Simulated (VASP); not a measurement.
# CaHg (P1) in VASP: notebook, part 2 of 2

VASP 6.6.1.

### Step 3. Single point, PBEsol

Input file INCAR:

```
SYSTEM = CaHg
ALGO = Normal ; EDIFF = 1E-6
ENCUT = 520 ; GGA = PS
ISIF = 2 ; ISMEAR = 1
LASPH = .True. ; LCHARG = .True.
LELF = .True. ; LREAL = .False.
LVHAR = .True. ; LWAVE = .False.
NBANDS = 18 ; NELM = 80
PREC = Accurate ; SIGMA = 0.01
```

Input file KPOINTS:

```
k-points
0
Gamma
  3 3 3
  0 0 0
```

Input file POSCAR:

```
CaHg
1.0
    3.7546550000      0.0000000000      0.0000000000
    0.0000000000      3.7546550000      0.0000000000
    0.0000000000      0.0000000000      3.7546550000
Ca Hg
1 1
Direct
   -0.0015700581      0.0036864579     -0.0085812275
    0.5003136958      0.4992634509      0.5017145177
```

Potentials or basis: VASP PAW PBE potentials, release 64 (Ca_sv, Hg).

On the command line:

```console
$ cat potpaw_PBE.64/Ca_sv/POTCAR potpaw_PBE.64/Hg/POTCAR > POTCAR
$ mpirun -np 1 vasp_std > vasp.out
```

OUTCAR:

```text
SYSTEM = CaHg
   EDIFF = 1E-6
   ENCUT = 520
   GGA = PS
   ISIF = 2
   ISMEAR = 1
   LASPH = .True.
   LREAL = .False.
   NELM = 80
   PREC = Accurate

 ion  position               nearest neighbor table
   1  0.998  0.004  0.991-   2 3.22   2 3.22   2 3.24   2 3.24   2 3.26   2 3.27   2 3.28   2 3.29

   2  0.500  0.499  0.502-   1 3.22   1 3.22   1 3.24   1 3.24   1 3.26   1 3.27   1 3.28   1 3.29

  LATTYP: Found a simple cubic cell.
 ALAT       =     3.7546550000

  Lattice vectors:

 A1 = (   3.7546550000,   0.0000000000,   0.0000000000)
 A2 = (   0.0000000000,   3.7546550000,   0.0000000000)
 A3 = (   0.0000000000,   0.0000000000,   3.7546550000)

Analysis of symmetry for initial positions (statically):
=====================================================================
 Subroutine PRICEL returns:
 Original cell was already a primitive cell.

 Routine SETGRP: Setting up the symmetry group for a
 simple cubic supercell.

 Subroutine GETGRP returns: Found  1 space group operations
 (whereof  1 operations were pure point group operations)
 out of a pool of 48 trial point group operations.

The static configuration has the point symmetry C_1 .

Analysis of symmetry for dynamics (positions and initial velocities):
=====================================================================
 Subroutine PRICEL returns:
 Original cell was already a primitive cell.

 Routine SETGRP: Setting up the symmetry group for a
 simple cubic supercell.

 Subroutine GETGRP returns: Found  1 space group operations
 (whereof  1 operations were pure point group operations)
 out of a pool of 48 trial point group operations.

The dynamic configuration has the point symmetry C_1 .

 Subroutine INISYM returns: Found  1 space group operations
 (whereof  1 operations are pure point group operations),
 and found     1 'primitive' translations

----------------------------------------------------------------------------------------

                                     Primitive cell

  volume of cell :      52.9310

  direct lattice vectors                    reciprocal lattice vectors
     3.754655000  0.000000000  0.000000000     0.266336055  0.000000000  0.000000000
     0.000000000  3.754655000  0.000000000     0.000000000  0.266336055  0.000000000
     0.000000000  0.000000000  3.754655000     0.000000000  0.000000000  0.266336055

  length of vectors
     3.754655000  3.754655000  3.754655000     0.266336055  0.266336055  0.266336055

  position of ions in fractional coordinates (direct lattice)
     0.998429942  0.003686458  0.991418772
     0.500313696  0.499263451  0.501714518

  ion indices of the primitive-cell ions
   primitive index   ion index
                 1           1
                 2           2

----------------------------------------------------------------------------------------

 KPOINTS: k-points

Automatic generation of k-mesh.
 Grid dimensions read from file:
 generate k-points for:    3    3    3

 Generating k-lattice:

  Cartesian coordinates                     Fractional coordinates (reciprocal lattice)
     0.088778685  0.000000000  0.000000000     0.333333333  0.000000000  0.000000000
     0.000000000  0.088778685  0.000000000     0.000000000  0.333333333  0.000000000
     0.000000000  0.000000000  0.088778685     0.000000000  0.000000000  0.333333333

  Length of vectors
     0.088778685  0.088778685  0.088778685

  Shift w.r.t. Gamma in fractional coordinates (k-lattice)
     0.000000000  0.000000000  0.000000000

 Subroutine IBZKPT returns following result:
 ===========================================

 Found     14 irreducible k-points:

 Following reciprocal coordinates:
            Coordinates               Weight
  0.000000  0.000000  0.000000      1.000000
  0.333333  0.000000  0.000000      2.000000
  0.000000  0.333333  0.000000      2.000000
  0.000000  0.000000  0.333333      2.000000
  0.333333  0.333333  0.000000      2.000000
  0.000000  0.333333  0.333333      2.000000
  0.333333  0.000000  0.333333      2.000000
 -0.333333  0.333333  0.000000      2.000000
 -0.333333  0.000000  0.333333      2.000000
  0.000000 -0.333333  0.333333      2.000000
  0.333333  0.333333  0.333333      2.000000
 -0.333333  0.333333  0.333333      2.000000
 -0.333333 -0.333333  0.333333      2.000000
  0.333333 -0.333333  0.333333      2.000000
   k-points           NKPTS =     14   k-points in BZ     NKDIM =     14   number of bands    NBANDS=     18
   number of dos      NEDOS =    301   number of ions     NIONS =      2
   total plane-waves  NPLWV =  21952
   dimension x,y,z NGX =    28 NGY =   28 NGZ =   28
   dimension x,y,z NGXF=    56 NGYF=   56 NGZF=   56
   ions per type =               1   1
   NGX,Y,Z   is equivalent  to a cutoff of  12.40, 12.40, 12.40 a.u.
   NGXF,Y,Z  is equivalent  to a cutoff of  24.80, 24.80, 24.80 a.u.
 SYSTEM =  CaHg
   PREC   = accura    normal or accurate (medium, high low for compatibility)
   ISTART =      0    job   : 0-new  1-cont  2-samecut
   ICHARG =      2    charge: 1-file 2-atom 10-const
   ISPIN  =      1    spin polarized calculation?
   LNONCOLLINEAR =      F non collinear calculations
   LSORBIT =      F    spin-orbit coupling
   LASPH  =      T    aspherical Exc in radial PAW
   ENCUT  =  520.0 eV  38.22 Ry    6.18 a.u.   6.98  6.98  6.98*2*pi/ulx,y,z
   NELM   =     80;   NELMIN=  2; NELMDL= -5     # of ELM steps
   EDIFF  = 0.1E-05   stopping-criterion for ELM
   LREAL  =      F    real-space projection
[... 7 lines left out ...]
   TEBEG  =    0.0;   TEEND  =   0.0 temperature during run
   PSTRESS=    0.0 pullay stress
   NELECT =      22.0000    total number of electrons
   NUPDOWN=      -1.0000    fix difference up-down
   EMIN   =  10.00;   EMAX   =-10.00  energy-range for DOS
   EFERMI =   0.00;   METHOD = LEGACY
   ISMEAR =     1;   SIGMA  =   0.01  broadening in eV -4-tet -1-fermi 0-gaus
   EFERMI_NEDOS =   21; number of points for ismear=-14 and -15
   IALGO  =     38    algorithm
   IMIX   =      4    mixing-type and parameters
     AMIX     =   0.40;   BMIX     =  1.00
     AMIX_MAG =   1.60;   BMIX_MAG =  1.00
  volume/ion in A,a.u.               =      26.47       178.60
  Fermi-wavevector in a.u.,A,eV,Ry     =   1.221741  2.308755 20.308739  1.492650
  Thomas-Fermi vector in A             =   2.356912
   LORBIT       =      0    0 simple, 1 ext, 2 COOP (PROOUT), +10 PAW based schemes
   GGA     = PS    functional components
   LHFCALC =     F    Hartree Fock is set to
   AEXX    =    0.0000 exact exchange contribution
   IVDW    =     0    specifies the selected vdW correction
   LEPSILON=     F    determine dielectric tensor
   LRPA    =     F    only Hartree local field effects (RPA)
 non-spin polarized calculation
 Methfessel and Paxton  Order N= 1 SIGMA  =   0.01
  energy-cutoff  :      520.00
  volume of cell :       52.93
 maximum number of plane-waves:      1436
   NGX = 13   NGY = 13   NGZ = 13

 number of electron      22.0000003 magnetization

 Free energy of the ion-electron system (eV)
  ---------------------------------------------------
  ext. energy  EPLUGINS =         0.00000000
  ---------------------------------------------------
  free energy    TOTEN  =        -3.27011620 eV

  energy without entropy =       -3.26829613  energy(sigma->0) =       -3.26950951

 E-fermi :   3.1947     XC(G=0):  -9.9188

 val. band max:        3.1946019132   @ k =   0.3333  -0.3333   0.3333
 cond. band min:       3.1947507582   @ k =  -0.3333  -0.3333   0.3333
 fundamental gap:      0.0001488450
 Fermi energy:         3.1946688838

 k-point     1 :       0.0000    0.0000    0.0000
  band No.  band energies     occupation
      1     -37.7385      2.00000
      2     -18.8020      2.00000
      3     -18.8009      2.00000
      4     -18.8004      2.00000
      5      -4.3469      2.00000
      6      -4.3449      2.00000
[... 10 lines left out ...]
     17       7.7667      0.00000
     18       7.7694      0.00000
[... 253 lines left out ...]
 k-point    14 :       0.3333   -0.3333    0.3333
  band No.  band energies     occupation
      1     -37.7187      2.00000
      2     -18.8795      2.00000
      3     -18.8788      2.00000
      4     -18.8779      2.00000
      5      -4.1738      2.00000
      6      -4.1067      2.00000
[... 10 lines left out ...]
     17       9.5783      0.00000
     18       9.5789      0.00000

------------------------ aborting loop because EDIFF is reached ----------------------------------------

  FORCE on cell =-STRESS in cart. coord.  units (eV):
  Direction    XX          YY          ZZ          XY          YZ          ZX
  --------------------------------------------------------------------------------------
  -------------------------------------------------------------------------------------
  Total        0.1296718      0.1317059      0.1353282      0.0004300      0.0017533     -0.0010090
  in kB        3.9250567      3.9866276      4.0962710      0.0130164      0.0530721     -0.0305411
  external PRESSURE =       4.0026518 kB  Pullay stress =       0.0000000 kB

 VOLUME and BASIS-vectors are now :
 -----------------------------------------------------------------------------
  energy-cutoff  :      520.00
  volume of cell :       52.93
      direct lattice vectors                 reciprocal lattice vectors
     3.754655000  0.000000000  0.000000000     0.266336055  0.000000000  0.000000000
     0.000000000  3.754655000  0.000000000     0.000000000  0.266336055  0.000000000
     0.000000000  0.000000000  3.754655000     0.000000000  0.000000000  0.266336055

 POSITION                                       TOTAL-FORCE (eV/Angst)
 -----------------------------------------------------------------------------------
      3.74876      0.01384      3.72244         0.012448     -0.029322      0.068918
      1.87851      1.87456      1.88376        -0.012448      0.029322     -0.068918
 -----------------------------------------------------------------------------------
    total drift:                               -0.000059      0.000073     -0.000076

  FREE ENERGIE OF THE ION-ELECTRON SYSTEM (eV)
  ---------------------------------------------------
  free  energy   TOTEN  =        -3.2701161989 eV

  energy  without entropy=       -3.2682961320  energy(sigma->0) =       -3.26950951
```

OSZICAR:

```text
N       E                     dE             d eps       ncg     rms          rms(c)
DAV:   1     0.174828000076E+03    0.17483E+03   -0.11195E+04   504   0.119E+03
DAV:   2     0.156936009340E+01   -0.17326E+03   -0.16796E+03   544   0.317E+02
DAV:   3    -0.352733497882E+01   -0.50967E+01   -0.50496E+01   706   0.559E+01
DAV:   4    -0.367756232254E+01   -0.15023E+00   -0.14992E+00   640   0.658E+00
DAV:   5    -0.368036471098E+01   -0.28024E-02   -0.28004E-02   630   0.830E-01    0.391E+00
DAV:   6    -0.328423190635E+01    0.39613E+00   -0.12914E+00   640   0.940E+00    0.279E+00
DAV:   7    -0.327550143629E+01    0.87305E-02   -0.67766E-02   592   0.189E+00    0.155E+00
DAV:   8    -0.327979593760E+01   -0.42945E-02   -0.10899E-01   612   0.858E-01    0.938E-01
DAV:   9    -0.327066125859E+01    0.91347E-02   -0.71070E-03   550   0.478E-01    0.292E-01
DAV:  10    -0.327036233863E+01    0.29892E-03   -0.13246E-02   634   0.180E-01    0.209E-01
DAV:  11    -0.327009956026E+01    0.26278E-03   -0.26944E-04   580   0.771E-02    0.536E-02
DAV:  12    -0.327009940800E+01    0.15226E-06   -0.17642E-04   596   0.267E-02    0.394E-02
DAV:  13    -0.327014675990E+01   -0.47352E-04   -0.19988E-04   596   0.416E-02    0.704E-02
DAV:  14    -0.327013192461E+01    0.14835E-04   -0.75251E-04   562   0.307E-02    0.488E-02
DAV:  15    -0.327011769327E+01    0.14231E-04   -0.30063E-05   472   0.137E-02    0.967E-03
DAV:  16    -0.327011655280E+01    0.11405E-05   -0.72868E-07   360   0.501E-03    0.617E-03
DAV:  17    -0.327011619894E+01    0.35387E-06   -0.15691E-06   276   0.269E-03
   1 F= -.32701162E+01 E0= -.32695095E+01  d E =-.182007E-02
```

stdout:

```text
POSCAR found type information on POSCAR CaHg
 POSCAR found :  2 types and       2 ions
 scaLAPACK will be used
 -----------------------------------------------------------------------------
|                                                                             |
|                                                                             |
|     You enforced a specific xc type in the INCAR file but a different       |
|     I HOPE YOU KNOW WHAT YOU ARE DOING!                                     |
|                                                                             |
 -----------------------------------------------------------------------------

 LDA part: xc-table for (Slater+PW92), standard interpolation
 POSCAR, INCAR and KPOINTS ok, starting setup
 FFT: planning ... GRIDC
 FFT: planning ... GRID_SOFT
 FFT: planning ... GRID
 WAVECAR not read
 entering main loop
```

Run time: 23 s. Hardware: 1 thread of Intel Xeon Platinum 8259CL at 2.50GHz (Skylake/Cascade Lake), shared host; peak memory 0.16 GiB.

Results:

```yaml
Free_energy: -3.2701 eV
Pressure: 0.4 GPa
Largest_force: 0.076 eV/Å
Band_gap_on_the_k_mesh: zero (band 11 reaches 5.01 eV, above the bottom of band 12 at 3.19 eV)
```

Forces on the atoms (eV/Å):
```
Ca   0.012 -0.029  0.069
Hg  -0.012  0.029 -0.069
```

Levels at points of the mesh, in eV from the Fermi level:
```tsv
k point	band 8	band 9	band 10	band 11	band 12	band 13	band 14	band 15
(0.00, 0.00, 0.00)	-7.04	-7.04	-7.04	1.82	1.83	4.38	4.38	4.40
```

Caveat: the k points lie up to 0.56 Å⁻¹ apart; the PAW data sets were made with another functional, which shifts forces and pressure a little; spin-orbit coupling is left out, which moves the levels of the heavy elements.
